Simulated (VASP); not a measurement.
# SrPt5 (P6/mmm) in VASP: notebook

Runs on SrPt5. Level: PBEsol. Tasks: relaxation of shape and atoms at fixed volume, single point.

Everything below comes from runs of VASP 6.6.1. Logs are shortened: lines on timing, memory, paths and dates and some standing lists are left out, and cuts for length are marked.

### Step 1. The cell of the first run

It takes space group P6/mmm (No. 191, hexagonal). Conventional cell: a = 5.455 Å, b = 5.455 Å, c = 4.392 Å, α = 90.00°, β = 90.00°, γ = 120.00°. Within 4.1 Å of Sr (site symmetry 6/mmm) lie 18 Pt at 3.15 to 3.50 Å. Within 3.6 Å of Pt (site symmetry mmm) lie 8 Pt at 2.70 to 2.73 Å and 4 Sr at 3.50 Å. Within 3.6 Å of Pt (site symmetry -6m2) lie 9 Pt at 2.70 to 3.15 Å and 3 Sr at 3.15 Å.

### Step 2. Relaxation of shape and atoms at fixed volume, PBEsol (18.87 Å³/atom)

The input, INCAR:

```
SYSTEM = SrPt5
PREC     = Accurate       ! precision mode
ENCUT    = 600            ! plane-wave cutoff, eV
EDIFF    = 1E-6           ! SCF threshold, eV
ISMEAR   = 0              ! smearing method
SIGMA    = 0.1            ! smearing width, eV
LREAL    = .False.        ! projectors in reciprocal space
LASPH    = .True.         ! aspherical terms in the spheres
NELM     = 100            ! most SCF steps
ALGO     = Fast           ! electronic algorithm
ISIF     = 4              ! what is computed and relaxed
LWAVE    = .False.        ! write WAVECAR
LCHARG   = .False.        ! write CHGCAR
GGA      = PS             ! functional
IBRION   = 2              ! ionic algorithm
NSW      = 50             ! ionic steps
EDIFFG   = -0.01          ! ionic threshold
LUSENCCL = .False.
```

The input, KPOINTS:

```
regular mesh
0
Gamma
  12 12 8
  0 0 0
```

The input, POSCAR:

```
SrPt5
1.0
    5.4553837321      0.0000000000      0.0000000000
   -2.7276918660      4.7245008994      0.0000000000
    0.0000000000      0.0000000000      4.3918763481
Sr Pt
1 5
Direct
    0.0000000000      0.0000000000      0.0000000000
    0.5000000000      0.0000000000      0.5000000000
    0.5000000000      0.5000000000      0.5000000000
    0.0000000000      0.5000000000      0.5000000000
    0.3333333333      0.6666666667      0.0000000000
    0.6666666667      0.3333333333      0.0000000000
```

Potentials or basis: VASP PAW PBE potentials, release 64 (Sr_sv, Pt).

Launch:

```
> cat potpaw_PBE.64/Sr_sv/POTCAR potpaw_PBE.64/Pt/POTCAR > POTCAR
> mpirun -np 1 vasp_std > vasp.out
```

OUTCAR:

```text
SYSTEM = SrPt5
   PREC = Accurate
   ENCUT = 600
   EDIFF = 1E-6
   ISMEAR = 0
   LREAL = .False.
   LASPH = .True.
   NELM = 100
   ISIF = 4
   GGA = PS
   IBRION = 2
   NSW = 50
   EDIFFG = -0.01

 ion  position               nearest neighbor table
   1  0.000  0.000  0.000-   5 3.15   6 3.15   5 3.15   6 3.15   6 3.15   5 3.15   4 3.50   4 3.50
                             4 3.50   4 3.50   2 3.50   2 3.50   2 3.50   2 3.50   3 3.50   3 3.50
   2  0.500  0.000  0.500-   5 2.70   6 2.70   5 2.70   6 2.70   3 2.73   3 2.73   4 2.73   4 2.73
                             1 3.50   1 3.50   1 3.50   1 3.50
   3  0.500  0.500  0.500-   5 2.70   6 2.70   5 2.70   6 2.70   2 2.73   2 2.73   4 2.73   4 2.73
                             1 3.50   1 3.50   1 3.50   1 3.50
   4  0.000  0.500  0.500-   5 2.70   6 2.70   5 2.70   6 2.70   3 2.73   3 2.73   2 2.73   2 2.73
                             1 3.50   1 3.50   1 3.50   1 3.50
   5  0.333  0.667  0.000-   2 2.70   2 2.70   4 2.70   4 2.70   3 2.70   3 2.70   1 3.15   6 3.15
                             6 3.15   1 3.15   1 3.15   6 3.15
   6  0.667  0.333  0.000-   2 2.70   2 2.70   4 2.70   4 2.70   3 2.70   3 2.70   1 3.15   5 3.15
                             5 3.15   1 3.15   1 3.15   5 3.15

  LATTYP: Found a hexagonal cell.
 ALAT       =     5.4553837321
 C/A-ratio  =     0.8050536065

  Lattice vectors:

 A1 = (   5.4553837321,   0.0000000000,   0.0000000000)
 A2 = (  -2.7276918660,   4.7245008994,   0.0000000000)
 A3 = (   0.0000000000,   0.0000000000,   4.3918763481)

Analysis of symmetry for initial positions (statically):
=====================================================================
 Subroutine PRICEL returns:
 Original cell was already a primitive cell.

 Routine SETGRP: Setting up the symmetry group for a
 hexagonal supercell.

 Subroutine GETGRP returns: Found 24 space group operations
 (whereof 24 operations were pure point group operations)
 out of a pool of 24 trial point group operations.

The static configuration has the point symmetry D_6h.

Analysis of symmetry for dynamics (positions and initial velocities):
=====================================================================
 Subroutine PRICEL returns:
 Original cell was already a primitive cell.

 Routine SETGRP: Setting up the symmetry group for a
 hexagonal supercell.

 Subroutine GETGRP returns: Found 24 space group operations
 (whereof 24 operations were pure point group operations)
 out of a pool of 24 trial point group operations.

The dynamic configuration has the point symmetry D_6h.

 Subroutine INISYM returns: Found 24 space group operations
 (whereof 24 operations are pure point group operations),
 and found     1 'primitive' translations

----------------------------------------------------------------------------------------

                                     Primitive cell

  volume of cell :     113.1961

  direct lattice vectors                    reciprocal lattice vectors
     5.455383732  0.000000000  0.000000000     0.183305162  0.105831285 -0.000000000
    -2.727691866  4.724500899  0.000000000     0.000000000  0.211662570  0.000000000
     0.000000000  0.000000000  4.391876348     0.000000000 -0.000000000  0.227693114

  length of vectors
     5.455383732  5.455383732  4.391876348     0.211662570  0.211662570  0.227693114

  position of ions in fractional coordinates (direct lattice)
     0.000000000  0.000000000  0.000000000
     0.500000000  0.000000000  0.500000000
     0.500000000  0.500000000  0.500000000
     1.000000000  0.500000000  0.500000000
     0.333333333  0.666666667  0.000000000
     0.666666667  0.333333333  0.000000000

  ion indices of the primitive-cell ions
   primitive index   ion index
                 1           1
                 2           2
                 3           3
                 4           4
                 5           5
                 6           6

----------------------------------------------------------------------------------------

 KPOINTS: regular mesh

Automatic generation of k-mesh.
 Grid dimensions read from file:
[... 54 lines left out ...]
   NGXF,Y,Z  is equivalent  to a cutoff of  29.25, 29.25, 27.25 a.u.
 SYSTEM =  SrPt5
   PREC   = accura    normal or accurate (medium, high low for compatibility)
   ISTART =      0    job   : 0-new  1-cont  2-samecut
   ICHARG =      2    charge: 1-file 2-atom 10-const
   ISPIN  =      1    spin polarized calculation?
   LNONCOLLINEAR =      F non collinear calculations
   LSORBIT =      F    spin-orbit coupling
   LASPH  =      T    aspherical Exc in radial PAW
   ENCUT  =  600.0 eV  44.10 Ry    6.64 a.u.  10.90 10.90  8.77*2*pi/ulx,y,z
   NELM   =    100;   NELMIN=  2; NELMDL= -5     # of ELM steps
   EDIFF  = 0.1E-05   stopping-criterion for ELM
   LREAL  =      F    real-space projection
   EDIFFG = -.1E-01   stopping-criterion for IOM
   NSW    =     50    number of steps for IOM
   IBRION =      2    ionic relax: 0-MD 1-quasi-New 2-CG
   NFREE  =      1    steps in history (QN), initial steepest desc. (CG)
   ISIF   =      4    stress and relaxation
   ISYM   =      2    0-nonsym 1-usesym 2-fastsym
   POTIM  = 0.5000    time-step for ionic-motion
   TEBEG  =    0.0;   TEEND  =   0.0 temperature during run
   PSTRESS=    0.0 pullay stress
   NELECT =      60.0000    total number of electrons
   NUPDOWN=      -1.0000    fix difference up-down
   EMIN   =  10.00;   EMAX   =-10.00  energy-range for DOS
   EFERMI =   0.00;   METHOD = LEGACY
   ISMEAR =     0;   SIGMA  =   0.10  broadening in eV -4-tet -1-fermi 0-gaus
   EFERMI_NEDOS =   21; number of points for ismear=-14 and -15
   IALGO  =     68    algorithm
   IMIX   =      4    mixing-type and parameters
     AMIX     =   0.40;   BMIX     =  1.00
     AMIX_MAG =   1.60;   BMIX_MAG =  1.00
  volume/ion in A,a.u.               =      18.87       127.31
  Fermi-wavevector in a.u.,A,eV,Ry     =   1.324895  2.503689 23.882943  1.755347
  Thomas-Fermi vector in A             =   2.454396
   LORBIT       =      0    0 simple, 1 ext, 2 COOP (PROOUT), +10 PAW based schemes
   GGA     = PS    functional components
   LHFCALC =     F    Hartree Fock is set to
   AEXX    =    0.0000 exact exchange contribution
   IVDW    =     0    specifies the selected vdW correction
   LEPSILON=     F    determine dielectric tensor
   LRPA    =     F    only Hartree local field effects (RPA)
 conjugate gradient relaxation of ions
 non-spin polarized calculation
 RMM-DIIS sequential band-by-band and
 Gauss-broadening in eV      SIGMA  =   0.10
  energy-cutoff  :      600.00
  volume of cell :      113.20
 maximum number of plane-waves:      3800
 NGX is ok and might be reduce to    48
   NGX = 21   NGY = 21   NGZ = 17

--------------------------------------- Ionic step        1  -------------------------------------------

 number of electron      59.9999997 magnetization

 Free energy of the ion-electron system (eV)
  ---------------------------------------------------
  ext. energy  EPLUGINS =         0.00000000
  ---------------------------------------------------
  free energy    TOTEN  =       -39.61652797 eV

  energy without entropy =      -39.59256296  energy(sigma->0) =      -39.60454547

------------------------ aborting loop because EDIFF is reached ----------------------------------------

  FORCE on cell =-STRESS in cart. coord.  units (eV):
  Direction    XX          YY          ZZ          XY          YZ          ZX
  --------------------------------------------------------------------------------------
  -------------------------------------------------------------------------------------
  Total       -3.3401866     -3.3401866     -4.3211175     -0.0000000     -0.0000000     -0.0000000
  in kB      -47.2770057    -47.2770057    -61.1611033     -0.0000000     -0.0000000     -0.0000000
  external PRESSURE =     -51.9050382 kB  Pullay stress =       0.0000000 kB

 VOLUME and BASIS-vectors are now :
 -----------------------------------------------------------------------------
  energy-cutoff  :      600.00
  volume of cell :      113.20
      direct lattice vectors                 reciprocal lattice vectors
     5.455383732  0.000000000  0.000000000     0.183305162  0.105831285 -0.000000000
    -2.727691866  4.724500899  0.000000000     0.000000000  0.211662570  0.000000000
     0.000000000  0.000000000  4.391876348     0.000000000 -0.000000000  0.227693114

 POSITION                                       TOTAL-FORCE (eV/Angst)
 -----------------------------------------------------------------------------------
      0.00000      0.00000      0.00000         0.000000      0.000000      0.000000
      2.72769      0.00000      2.19594         0.000000      0.000000      0.000000
      1.36385      2.36225      2.19594         0.000000      0.000000      0.000000
     -1.36385      2.36225      2.19594        -0.000000      0.000000      0.000000
     -0.00000      3.14967      0.00000         0.000000      0.000000     -0.000000
      2.72769      1.57483      0.00000        -0.000000      0.000000      0.000000
 -----------------------------------------------------------------------------------
    total drift:                               -0.000000      0.000000     -0.000000

  FREE ENERGIE OF THE ION-ELECTRON SYSTEM (eV)
  ---------------------------------------------------
  free  energy   TOTEN  =       -39.6165279711 eV

  energy  without entropy=      -39.5925629629  energy(sigma->0) =      -39.60454547

--------------------------------------- Ionic step        2  -------------------------------------------

 number of electron      59.9999999 magnetization

 Free energy of the ion-electron system (eV)
  ---------------------------------------------------
  ext. energy  EPLUGINS =         0.00000000
  ---------------------------------------------------
  free energy    TOTEN  =       -39.61917006 eV

  energy without entropy =      -39.59415828  energy(sigma->0) =      -39.60666417

 E-fermi :   7.5216     XC(G=0): -12.0253

 val. band max:        7.5207778548   @ k =   0.2500   0.1667   0.5000
 cond. band min:       7.5399771311   @ k =   0.4167   0.0000   0.2500
 fundamental gap:      0.0191992763
 Fermi energy:         7.5215656458

 k-point     1 :       0.0000    0.0000    0.0000
  band No.  band energies     occupation
      1     -26.5435      2.00000
      2      -8.6773      2.00000
      3      -8.6773      2.00000
      4      -8.6379      2.00000
      5      -1.4508      2.00000
      6       1.2083      2.00000
[... 925 lines left out ...]
     35      12.0773      0.00000
     36      12.0959      0.00000

 [... further k-points ...]

------------------------ aborting loop because EDIFF is reached ----------------------------------------

  FORCE on cell =-STRESS in cart. coord.  units (eV):
  Direction    XX          YY          ZZ          XY          YZ          ZX
  --------------------------------------------------------------------------------------
  -------------------------------------------------------------------------------------
  Total       -3.5179247     -3.5179247     -3.5242873     -0.0000000      0.0000000      0.0000000
  in kB      -49.7927110    -49.7927110    -49.8827683     -0.0000000      0.0000000      0.0000000
  external PRESSURE =     -49.8227301 kB  Pullay stress =       0.0000000 kB

 VOLUME and BASIS-vectors are now :
 -----------------------------------------------------------------------------
  energy-cutoff  :      600.00
  volume of cell :      113.20
      direct lattice vectors                 reciprocal lattice vectors
     5.469764024 -0.000000000 -0.000000000     0.182823243  0.105553049  0.000000000
    -2.734882012  4.736954598  0.000000000     0.000000000  0.211106098  0.000000000
     0.000000000 -0.000000000  4.368813765     0.000000000  0.000000000  0.228895085

 POSITION                                       TOTAL-FORCE (eV/Angst)
 -----------------------------------------------------------------------------------
      0.00000     -0.00000     -0.00000         0.000000      0.000000     -0.000000
      2.73488     -0.00000      2.18441        -0.000000      0.000000     -0.000000
      1.36744      2.36848      2.18441         0.000000      0.000000     -0.000000
      4.10232      2.36848      2.18441        -0.000000      0.000000     -0.000000
     -0.00000      3.15797      4.36881        -0.000000      0.000000     -0.000000
      2.73488      1.57898     -0.00000         0.000000     -0.000000      0.000000
 -----------------------------------------------------------------------------------
    total drift:                                0.000000     -0.000000      0.000000

  FREE ENERGIE OF THE ION-ELECTRON SYSTEM (eV)
  ---------------------------------------------------
  free  energy   TOTEN  =       -39.6191700584 eV

  energy  without entropy=      -39.5941582797  energy(sigma->0) =      -39.60666417

 reached required accuracy - stopping structural energy minimisation
```

Run time: 12 min. Hardware: 1 × NVIDIA H100 80GB with 1 thread of AMD EPYC 7R13 (Zen 3), shared host; peak memory 1.6 GiB.

What came out:

```yaml
Free_energy: -39.6192 eV
Energy_gained_by_relaxing: 0.4 meV/atom
Ionic_steps: 2
Pressure_after_relaxing: -5.0 GPa
Band_gap_on_the_k_mesh: zero (bands 30 and 31 overlap by 1.18 eV)
```

The path:
```csv
step,energy change (eV),largest force (eV/Å),pressure (GPa),volume (Å³)
1,0.0000,0.0000,-5.19,113.20
2,-0.0026,0.0000,-4.98,113.20
```

Final structure:
```
Sr Pt
1.0
     5.46976    0.00000    0.00000
    -2.73488    4.73695    0.00000
     0.00000    0.00000    4.36881
Sr Pt
1 5
Direct
  0.00000 0.00000 0.00000
  0.50000 0.00000 0.50000
  0.50000 0.50000 0.50000
  0.00000 0.50000 0.50000
  0.33333 0.66667 0.00000
  0.66667 0.33333 0.00000
```

Caveat: the PAW data sets were made with another functional, which shifts forces and pressure a little; spin-orbit coupling is left out, which moves the levels of the heavy elements.

(Continued in part 2 of 2.)
